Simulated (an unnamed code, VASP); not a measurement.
# Cross-check of GaP between VASP and the unnamed code, part 2 of 2

One calculation is typed for both programs; each brings its own data sets. How far apart do they land? The cell is taken from a series of runs on this material, whose earlier steps may have relaxed, scaled, displaced or heated it; both programs get it as it stands.

VASP 6.6.1 and the unnamed code.

So far: The starting structure; the unnamed code: zone-centre phonons, PBE.

### 3. VASP: zone-centre phonons, PBE

Level of this step: PBE; plane waves and PAW (P, Ga_d) (VASP).

The same cell, functional and mesh now go to VASP, with its own data sets.

Lines of VASP's logs that name or quote its potential files are left out.

Contents of INCAR:

```
SYSTEM = GaP
PREC = Accurate
ENCUT = 500
EDIFF = 1E-08
NELM = 120
ISMEAR = 0
SIGMA = 0.01
LREAL = .FALSE.
ALGO = Normal
GGA = PE
NBANDS = 15
LORBIT = 11
LWAVE = .FALSE.
LCHARG = .FALSE.
ISIF = 2
IBRION = 8
LEPSILON = .TRUE.
LASPH = .TRUE.
GGA_COMPAT = .FALSE.
EFERMI = MIDGAP
KPAR = 2
```

Contents of POSCAR:

```
GaP
1.0
   -0.0257360174      2.7550565136      2.7550565136
    2.7550565136     -0.0257360174      2.7550565136
    2.7550565136      2.7550565136     -0.0257360174
P Ga
1 1
Direct
    0.7494098408      0.7494098408      0.7494098408
    0.0005901592      0.0005901592      0.0005901592
```

Contents of KPOINTS:

```
Automatic mesh
0
Gamma
12 12 12
0 0 0
```

PAW data sets: P and Ga_d (PBE family, release 64).

Run with:

```
mpirun -np 2 vasp_std
```

Numbers of over 12 decimals in the logs are rounded to 6 here.

Log:

```text
[banner, memory and clock lines left out]
running    2 mpi-ranks, on    1 nodes
 distrk:  each k-point on    1 cores,    2 groups
 distr:  one band on    1 cores,    1 groups

 POSCAR found type information on POSCAR P Ga
 POSCAR found :  2 types and       2 ions
 LDA part: xc-table for (Slater+PW92), standard interpolation
 POSCAR, INCAR and KPOINTS ok, starting setup
 FFT: planning ... GRIDC
 FFT: planning ... GRID_SOFT
 FFT: planning ... GRID
 WAVECAR not read
 entering main loop
       N       E                     dE             d eps       ncg     rms          rms(c)
DAV:   1     0.792761960491E+02    0.79276E+02   -0.89507E+03  5821   0.165E+03
DAV:   2    -0.313981095876E+01   -0.82416E+02   -0.78727E+02  6420   0.312E+02
DAV:   3    -0.927329672447E+01   -0.61335E+01   -0.61114E+01  7119   0.682E+01
DAV:   4    -0.937696745197E+01   -0.10367E+00   -0.10364E+00  6974   0.960E+00
DAV:   5    -0.937908227193E+01   -0.21148E-02   -0.21147E-02  7508   0.118E+00    0.404E+00
DAV:   6    -0.914570697726E+01    0.23338E+00   -0.39839E-01  8806   0.106E+01    0.264E+00
DAV:   7    -0.912224500648E+01    0.23462E-01   -0.89900E-02  7437   0.203E+00    0.108E+00
DAV:   8    -0.912261408446E+01   -0.36908E-03   -0.13070E-02  6987   0.145E+00    0.157E-01
DAV:   9    -0.912301783224E+01   -0.40375E-03   -0.13857E-03  7306   0.557E-01    0.884E-02
DAV:  10    -0.912309092043E+01   -0.73088E-04   -0.11400E-04  8573   0.106E-01    0.446E-02
DAV:  11    -0.912316652754E+01   -0.75607E-04   -0.10743E-04  6622   0.914E-02    0.548E-03
DAV:  12    -0.912316609684E+01    0.43070E-06   -0.35799E-06  7327   0.257E-02    0.247E-03
DAV:  13    -0.912316646385E+01   -0.36701E-06   -0.10152E-06  7002   0.855E-03    0.176E-03
DAV:  14    -0.912316645727E+01    0.65725E-08   -0.43364E-08  7441   0.209E-03
   1 F= -.91231665E+01 E0= -.91231665E+01  d E =0.000000E+00
 Linear response reoptimize wavefunctions to high precision
DAV:   1    -0.912316645770E+01   -0.43110E-09   -0.39812E-09  7125   0.482E-04
DAV:   2    -0.912316645773E+01   -0.28194E-10   -0.22217E-10  4557   0.110E-04
 Linear response G [H, r] |phi>, progress :
  Direction:   1
       N       E                     dE             d eps       ncg     rms
RMM:   1    -0.394918969112E+02   -0.39492E+02    0.17797E+02  6563   0.224E+02
RMM:   2    -0.455408119492E+02   -0.60489E+01   -0.14898E+01 11922   0.332E+01
RMM:   3    -0.472242701410E+02   -0.16835E+01   -0.37484E+00 11781   0.809E+00
RMM:   4    -0.470028180292E+02    0.22145E+00    0.55549E-01 12322   0.227E+00
RMM:   5    -0.470852285202E+02   -0.82410E-01   -0.12509E-01 12490   0.613E-01
RMM:   6    -0.470694620469E+02    0.15766E-01    0.43186E-02 12726   0.204E-01
RMM:   7    -0.470744489564E+02   -0.49869E-02   -0.55260E-03 12782   0.745E-02
RMM:   8    -0.470737914212E+02    0.65754E-03    0.12056E-03 12938   0.306E-02
RMM:   9    -0.470738622829E+02   -0.70862E-04    0.53232E-04 12875   0.136E-02
RMM:  10    -0.470738916698E+02   -0.29387E-04    0.24559E-04 12741   0.712E-03
RMM:  11    -0.470738798354E+02    0.11834E-04    0.36593E-04 11552   0.435E-03
RMM:  12    -0.470738801781E+02   -0.34271E-06    0.36269E-04 10066   0.314E-03
RMM:  13    -0.470738801978E+02   -0.19686E-07    0.36259E-04  8614   0.260E-03
RMM:  14    -0.470738806608E+02   -0.46300E-06    0.35788E-04  7546   0.236E-03
RMM:  15    -0.470738802094E+02    0.45138E-06    0.36238E-04  7073   0.226E-03
RMM:  16    -0.470738800439E+02    0.16553E-06    0.36421E-04  6921   0.219E-03
RMM:  17    -0.470738800699E+02   -0.26027E-07    0.36409E-04  6729   0.217E-03
 Linear response G [H, r] |phi>, progress :
  Direction:   2
       N       E                     dE             d eps       ncg     rms
RMM:   1    -0.394556584011E+02   -0.39456E+02    0.14455E+02  6658   0.227E+02
RMM:   2    -0.500740499305E+02   -0.10618E+02   -0.84301E+00 12029   0.331E+01
RMM:   3    -0.524237023043E+02   -0.23497E+01   -0.37789E+00 11568   0.820E+00
RMM:   4    -0.521875605159E+02    0.23614E+00    0.61698E-01 12215   0.237E+00
RMM:   5    -0.522786290297E+02   -0.91069E-01   -0.14381E-01 12337   0.623E-01
RMM:   6    -0.522611837968E+02    0.17445E-01    0.42418E-02 12612   0.205E-01
RMM:   7    -0.522663226967E+02   -0.51389E-02   -0.79026E-03 12684   0.728E-02
RMM:   8    -0.522655458190E+02    0.77688E-03    0.39744E-05 12872   0.303E-02
RMM:   9    -0.522655876986E+02   -0.41880E-04   -0.34367E-04 12851   0.134E-02
RMM:  10    -0.522656132755E+02   -0.25577E-04   -0.59209E-04 12751   0.718E-03
RMM:  11    -0.522656155339E+02   -0.22584E-05   -0.61295E-04 11693   0.451E-03
RMM:  12    -0.522656109281E+02    0.46058E-05   -0.56664E-04 10399   0.336E-03
RMM:  13    -0.522656081599E+02    0.27682E-05   -0.53880E-04  8920   0.287E-03
RMM:  14    -0.522656080113E+02    0.14865E-06   -0.53734E-04  7815   0.264E-03
RMM:  15    -0.522656074438E+02    0.56748E-06   -0.53169E-04  7241   0.253E-03
RMM:  16    -0.522656078446E+02   -0.40084E-06   -0.53573E-04  7029   0.248E-03
[...]
RMM:   4    -0.158880324655E+01   -0.32969E-03   -0.77461E-04 12123   0.140E-01
RMM:   5    -0.158881042409E+01   -0.71775E-05   -0.53213E-05 12115   0.431E-02
RMM:   6    -0.158881161247E+01   -0.11884E-05   -0.80366E-06 12232   0.142E-02
RMM:   7    -0.158881189762E+01   -0.28514E-06   -0.14341E-06 12203   0.485E-03
[...]
dielectric tensor                  component  1 :    10.956     1.998    -2.152
 Linear response to external field, progress :
  Direction:   2
       N       E                     dE             d eps       ncg     rms          rms(c)
RMM:   1    -0.162299872107E+00   -0.16230E+00    0.49058E+00 15621   0.797E+00
RMM:   2    -0.122454169605E+01   -0.10622E+01   -0.77231E-02 28832   0.178E+00    0.152E+00
RMM:   3    -0.119347026261E+01    0.31071E-01   -0.31225E-02 28973   0.101E+00    0.905E-01
RMM:   4    -0.124126024397E+01   -0.47790E-01   -0.30051E-02 29257   0.991E-01    0.189E-01
RMM:   5    -0.125754582780E+01   -0.16286E-01   -0.18373E-03 29803   0.296E-01    0.412E-02
RMM:   6    -0.126370995533E+01   -0.61641E-02   -0.21414E-04 30228   0.106E-01    0.328E-02
RMM:   7    -0.126451020316E+01   -0.80025E-03   -0.34292E-05 28235   0.429E-02    0.311E-03
RMM:   8    -0.126485131387E+01   -0.34111E-03   -0.20100E-06 31216   0.152E-02    0.176E-03
RMM:   9    -0.126482878781E+01    0.22526E-04    0.52051E-08 29417   0.603E-03    0.725E-04
RMM:  10    -0.126483382090E+01   -0.50331E-05    0.33545E-07 30015   0.246E-03    0.264E-04
RMM:  11    -0.126482850369E+01    0.53172E-05    0.40046E-07 30655   0.111E-03    0.155E-04
RMM:  12    -0.126482617719E+01    0.23265E-05    0.13583E-07 29351   0.438E-04    0.102E-04
RMM:  13    -0.126482455759E+01    0.16196E-05    0.12484E-07 22273   0.200E-04    0.149E-05
RMM:  14    -0.126482399997E+01    0.55762E-06    0.19176E-07 13069   0.959E-05    0.186E-05
RMM:  15    -0.126482381307E+01    0.18690E-06    0.18080E-07 10039   0.660E-05    0.210E-06
 change of polarisation eV/A/(eV/A) component  2 :     0.278     2.333    -0.315
 dielectric tensor                  component  2 :     1.188    10.956    -1.344
 Linear response to external field, progress :
  Direction:   3
       N       E                     dE             d eps       ncg     rms          rms(c)
RMM:   1    -0.163118221606E+00   -0.16312E+00    0.48976E+00 15621   0.796E+00
RMM:   2    -0.122457941262E+01   -0.10615E+01   -0.77286E-02 28823   0.178E+00    0.152E+00
RMM:   3    -0.119347807874E+01    0.31101E-01   -0.31226E-02 28975   0.101E+00    0.905E-01
RMM:   4    -0.124123032942E+01   -0.47752E-01   -0.29910E-02 29260   0.991E-01    0.189E-01
RMM:   5    -0.125758317203E+01   -0.16353E-01   -0.18819E-03 29783   0.296E-01    0.411E-02
RMM:   6    -0.126370828743E+01   -0.61251E-02   -0.21645E-04 30238   0.106E-01    0.328E-02
RMM:   7    -0.126450823547E+01   -0.79995E-03   -0.41216E-05 28231   0.429E-02    0.314E-03
RMM:   8    -0.126485009696E+01   -0.34186E-03    0.86357E-07 31216   0.151E-02    0.178E-03
RMM:   9    -0.126482750424E+01    0.22593E-04   -0.24319E-06 29388   0.602E-03    0.725E-04
RMM:  10    -0.126483247031E+01   -0.49661E-05    0.12449E-07 30022   0.245E-03    0.267E-04
RMM:  11    -0.126482710310E+01    0.53672E-05   -0.79019E-07 30644   0.110E-03    0.156E-04
RMM:  12    -0.126482469598E+01    0.24071E-05   -0.13574E-07 29416   0.433E-04    0.102E-04
RMM:  13    -0.126482310346E+01    0.15925E-05   -0.40774E-07 22197   0.196E-04    0.142E-05
RMM:  14    -0.126482249857E+01    0.60489E-06   -0.18013E-07 13075   0.913E-05    0.185E-05
RMM:  15    -0.126482229721E+01    0.20136E-06   -0.13866E-07 10014   0.616E-05    0.116E-06
 change of polarisation eV/A/(eV/A) component  3 :     0.468    -0.504     2.333
 dielectric tensor                  component  3 :     1.998    -2.152    10.956
 Linear response DOF=           2
 Linear response progress:
  Degree of freedom:   1/  2
       N       E                     dE             d eps       ncg     rms          rms(c)
RMM:   1    -0.509425598849E-01   -0.50943E-01    0.71711E-03 32638   0.170E+00
RMM:   2    -0.472965865847E-01    0.36460E-02   -0.55034E-03 26192   0.488E-01    0.114E-01
RMM:   3    -0.473952693406E-01   -0.98683E-04   -0.39159E-04 28819   0.154E-01    0.572E-02
RMM:   4    -0.477429790547E-01   -0.34771E-03   -0.52718E-05 28455   0.595E-02    0.112E-02
RMM:   5    -0.477794474098E-01   -0.36468E-04   -0.44712E-06 30299   0.211E-02    0.706E-03
RMM:   6    -0.477620908358E-01    0.17357E-04   -0.12542E-06 28214   0.793E-03    0.384E-03
RMM:   7    -0.477616175154E-01    0.47332E-06   -0.48753E-07 29645   0.317E-03    0.427E-04
RMM:   8    -0.477595830370E-01    0.20345E-05   -0.39267E-08 28826   0.102E-03    0.187E-04
RMM:   9    -0.477591032986E-01    0.47974E-06   -0.33224E-09 29353   0.353E-04    0.291E-05
RMM:  10    -0.477591466630E-01   -0.43364E-07   -0.64067E-09 28613   0.126E-04    0.560E-06
RMM:  11    -0.477591545993E-01   -0.79363E-08   -0.14320E-08 29917   0.549E-05    0.704E-06
 first order change of Fermi-energy  -0.37627E+00
 force on displaced ion       1 direction 1 :  -8.942  -0.106  -0.106
 Born effective charge ion    1 direction 1 :  -2.258   0.021   0.021
 Linear response progress:
  Degree of freedom:   2/  2
       N       E                     dE             d eps       ncg     rms          rms(c)
RMM:   1    -0.164065707502E+00   -0.16407E+00    0.75219E-02 18011   0.801E+00
RMM:   2    -0.162632197650E+00    0.14335E-02   -0.24219E-02 27742   0.138E+00    0.503E-02
RMM:   3    -0.163048713895E+00   -0.41652E-03   -0.35516E-03 29092   0.411E-01    0.377E-02
RMM:   4    -0.162841911980E+00    0.20680E-03   -0.12881E-03 30284   0.169E-01    0.132E-02
RMM:   5    -0.162825080253E+00    0.16832E-04   -0.35341E-05 30690   0.450E-02    0.515E-03
RMM:   6    -0.162832418945E+00   -0.73387E-05    0.77062E-06 29473   0.168E-02    0.841E-04
RMM:   7    -0.162838115913E+00   -0.56970E-05    0.52912E-06 30165   0.695E-03    0.161E-04
RMM:   8    -0.162838401154E+00   -0.28524E-06    0.41969E-06 30538   0.291E-03    0.642E-05
RMM:   9    -0.162838623572E+00   -0.22242E-06    0.16211E-06 29746   0.121E-03    0.213E-05
RMM:  10    -0.162838641173E+00   -0.17601E-07    0.12131E-06 30578   0.554E-04    0.981E-06
RMM:  11    -0.162838790977E+00   -0.14980E-06    0.30741E-07 30249   0.256E-04    0.532E-06
RMM:  12    -0.162838788190E+00    0.27870E-08    0.29661E-07 30113   0.127E-04    0.174E-06
RMM:  13    -0.162838806408E+00   -0.18218E-07    0.57154E-08 30608   0.660E-05    0.198E-06
RMM:  14    -0.162838806579E+00   -0.17079E-09    0.83616E-08 28938   0.365E-05    0.144E-06
 first order change of Fermi-energy   0.37680E+00
 force on displaced ion       2 direction 1 :  -8.932  -0.107  -0.107
 Born effective charge ion    2 direction 1 :   2.245  -0.021  -0.021
 Born effective charges drift removed
 Linear response finished
```

From OUTCAR (step 3):

```text
ion  position               nearest neighbor table
   1  0.749  0.749  0.749-   2 2.39   2 2.40   2 2.40   2 2.40
   2  0.001  0.001  0.001-   1 2.39   1 2.40   1 2.40   1 2.40

  LATTYP: Found a trigonal (rhomboedric) cell.
 ALAT       =     3.8963232834
 COS(alpha) =     0.4906372177

 Subroutine GETGRP returns: Found  6 space group operations
 (whereof  6 operations were pure point group operations)

The static configuration has the point symmetry C_3v.

 Found    189 irreducible k-points:

   k-points           NKPTS =    189   k-points in BZ     NKDIM =    189   number of bands    NBANDS=     15

   dimension x,y,z NGX =    28 NGY =   28 NGZ =   28
   dimension x,y,z NGXF=    56 NGYF=   56 NGZF=   56

   ENCUT  =  500.0 eV  36.75 Ry    6.06 a.u.   7.10  7.10  7.10*2*pi/ulx,y,z

   NELECT =      18.0000    total number of electrons

 k-points in reciprocal lattice and weights: Automatic mesh
   0.00000000  0.00000000  0.00000000       0.001
   0.08333333  0.00000000  0.00000000       0.003
   0.16666667  0.00000000  0.00000000       0.003
   0.25000000  0.00000000  0.00000000       0.003
   0.33333333  0.00000000  0.00000000       0.003
   0.41666667  0.00000000  0.00000000       0.003
   0.50000000  0.00000000  0.00000000       0.002
   0.08333333  0.08333333  0.00000000       0.003
   0.16666667  0.08333333  0.00000000       0.007
[...]
-0.41666667  0.50000000  0.41666667       0.003
   0.50000000  0.50000000  0.50000000       0.001

 average (electrostatic) potential at core
       1 -83.8423       2 -65.8022

  Total       -0.3158589     -0.3158589     -0.3158589      0.1539079      0.1539079      0.1539079
  in kB      -11.9327138    -11.9327138    -11.9327138      5.8144264      5.8144264      5.8144264
  external PRESSURE =     -11.9327138 kB  Pullay stress =       0.0000000 kB

  energy-cutoff  :      500.00
  volume of cell :       42.41
      direct lattice vectors                 reciprocal lattice vectors
    -0.025736017  2.755056514  2.755056514    -0.178961103  0.180648609  0.180648609
     2.755056514 -0.025736017  2.755056514     0.180648609 -0.178961103  0.180648609
     2.755056514  2.755056514 -0.025736017     0.180648609  0.180648609 -0.178961103

 POSITION                                       TOTAL-FORCE (eV/Angst)
 -----------------------------------------------------------------------------------
      4.11005      4.11005      4.11005         0.000601      0.000601      0.000601
      0.00324      0.00324      0.00324        -0.000601     -0.000601     -0.000601
 -----------------------------------------------------------------------------------
    total drift:                                0.000183      0.000183      0.000183

 MACROSCOPIC STATIC DIELECTRIC TENSOR (including local field effects in DFT)
 ------------------------------------------------------
          10.955599    -0.077107    -0.077107
          -0.077107    10.955599    -0.077107
          -0.077107    -0.077107    10.955599
 ------------------------------------------------------

 PIEZOELECTRIC TENSOR (including local field effects)  for field in x, y, z        (C/m^2)
          XX          YY          ZZ          XY          YZ          ZX
  --------------------------------------------------------------------------------
  x     0.01689    -0.01760    -0.01760    -0.00110     0.82214    -0.00110
  y    -0.01760     0.01689    -0.01760    -0.00110    -0.00110     0.82214
  z    -0.01760    -0.01760     0.01689     0.82214    -0.00110    -0.00110

 BORN EFFECTIVE CHARGES (including local field effects) (in |e|, cummulative output)
 ---------------------------------------------------------------------------------
 ion    1
    1    -2.25122     0.02054     0.02054
    2     0.02054    -2.25122     0.02054
    3     0.02054     0.02054    -2.25122
 ion    2
    1     2.25122    -0.02054    -0.02054
    2    -0.02054     2.25122    -0.02054
    3    -0.02054    -0.02054     2.25122

 Eigenvectors and eigenvalues of the dynamical matrix
 ----------------------------------------------------

   1 f  =   10.211735 THz    64.162220 2PiTHz  340.626798 cm-1    42.232322 meV
             X         Y         Z           dx          dy          dz
      4.110046  4.110046  4.110046    -0.480485   -0.480485   -0.480485
      0.003237  0.003237  0.003237     0.320106    0.320106    0.320106

   2 f  =   10.032620 THz    63.036812 2PiTHz  334.652188 cm-1    41.491565 meV
             X         Y         Z           dx          dy          dz
      4.110046  4.110046  4.110046     0.568188   -0.606900    0.038711
      0.003237  0.003237  0.003237    -0.378476    0.404262   -0.025786

   3 f  =   10.032620 THz    63.036812 2PiTHz  334.652188 cm-1    41.491565 meV
             X         Y         Z           dx          dy          dz
      4.110046  4.110046  4.110046    -0.372744   -0.305694    0.678437
      0.003237  0.003237  0.003237     0.248288    0.203625   -0.451914

   4 f/i=    0.002128 THz     0.013370 2PiTHz    0.070981 cm-1     0.008801 meV
             X         Y         Z           dx          dy          dz
      4.110046  4.110046  4.110046     0.320106    0.320106    0.320106
      0.003237  0.003237  0.003237     0.480485    0.480485    0.480485

   5 f/i=    0.002825 THz     0.017748 2PiTHz    0.094220 cm-1     0.011682 meV
             X         Y         Z           dx          dy          dz
      4.110046  4.110046  4.110046    -0.427335    0.342922    0.084413
      0.003237  0.003237  0.003237    -0.641539    0.514813    0.126726

   6 f/i=    0.002825 THz     0.017748 2PiTHz    0.094220 cm-1     0.011682 meV
             X         Y         Z           dx          dy          dz
      4.110046  4.110046  4.110046     0.149250    0.295458   -0.444708
      0.003237  0.003237  0.003237     0.224062    0.443558   -0.667620

 MACROSCOPIC STATIC DIELECTRIC TENSOR IONIC CONTRIBUTION
 ------------------------------------------------------
           2.421805    -0.071880    -0.071880
          -0.071880     2.421805    -0.071880
          -0.071880    -0.071880     2.421805
 ------------------------------------------------------

 ELASTIC MODULI CONTR FROM IONIC RELAXATION (kBar)
 Direction    XX          YY          ZZ          XY          YZ          ZX
 --------------------------------------------------------------------------------
 XX          -0.5727     -0.5455     -0.5455     -4.6712     -6.6363     -4.8425
 YY          -0.5455     -0.5727     -0.5455     -4.8425     -4.6712     -6.6363
 ZZ          -0.5455     -0.5455     -0.5727     -6.6363     -4.8425     -4.6712
 XY          -4.6712     -4.8425     -6.6363   -139.4494     -8.6659     -8.6659
 YZ          -6.6363     -4.6712     -4.8425     -8.6659   -139.4494     -8.6659
 ZX          -4.8425     -6.6363     -4.6712     -8.6659     -8.6659   -139.4494
 --------------------------------------------------------------------------------

 PIEZOELECTRIC TENSOR IONIC CONTR  for field in x, y, z        (C/m^2)
          XX          YY          ZZ          XY          YZ          ZX
  --------------------------------------------------------------------------------
  x    -0.02447    -0.01673    -0.01673     0.01554    -0.54458    -0.03330
  y    -0.01673    -0.02447    -0.01673    -0.03330     0.01554    -0.54458
  z    -0.01673    -0.01673    -0.02447    -0.54458    -0.03330     0.01554
```

The dielectric response converges more slowly with the mesh than energies do, so tensor and charges may still move on a finer one.

### 4. Differences

Known differences besides the potentials themselves: fixed occupations in the unnamed code, narrow Gaussian smearing in VASP; VASP's response is taken on the typed mesh, the unnamed code refines its own for the field response alone; the cutoff is 420 eV in the unnamed code and 500 eV in VASP. Total energies have different zeros and are not compared.

Both answers:

```csv
quantity,unnamed code,VASP,difference
ε∞ xx,10.79,10.96,-1.54 %
ε∞ yy,10.79,10.96,-1.54 %
ε∞ zz,10.79,10.96,-1.54 %
Born charge of P1 (mean of the diagonal) (e),-2.22,-2.25,+0.03
Born charge of Ga2 (mean of the diagonal) (e),2.22,2.25,-0.03
optical mode 1 to 2 (cm⁻¹),335.9,334.7,+0.36 %
optical mode 3 (cm⁻¹),341.9,340.6,+0.36 %
```

Modes are paired by rising frequency, not by their patterns, so a pair may set unlike modes beside each other; they are those without the splitting of longitudinal modes.

### 5. Results

- r.m.s. difference of the optical zone-centre modes, each program's sorted by frequency (zone-centre phonons, PBE): 1.2 cm⁻¹
- difference in ε∞ xx (zone-centre phonons, PBE): -1.5 %

The r.m.s. difference of the optical zone-centre modes, each program's sorted by frequency is 1.2 cm⁻¹ (zone-centre phonons, PBE). Among the rows given in per cent, the largest difference of the zone-centre phonons, PBE pair is in ε∞ xx, -1.5 %. How closely two codes agree says nothing of how well the functional describes the real material.

[Lines on the potential files, build, host, timing and source positions are cut from VASP's logs without a mark.]

[Logs are printed without paths, hosts, clocks, repeated set-up lines and the standing remarks that a program may print on its own settings, such as how far it seeks lower states.]

[Hosts, paths, dates, database ids (printed as entryN), source tags and the programs' standing remarks are cut or masked in the printed files.]

[VASP runs that did not converge can be left out without a line of their own.]
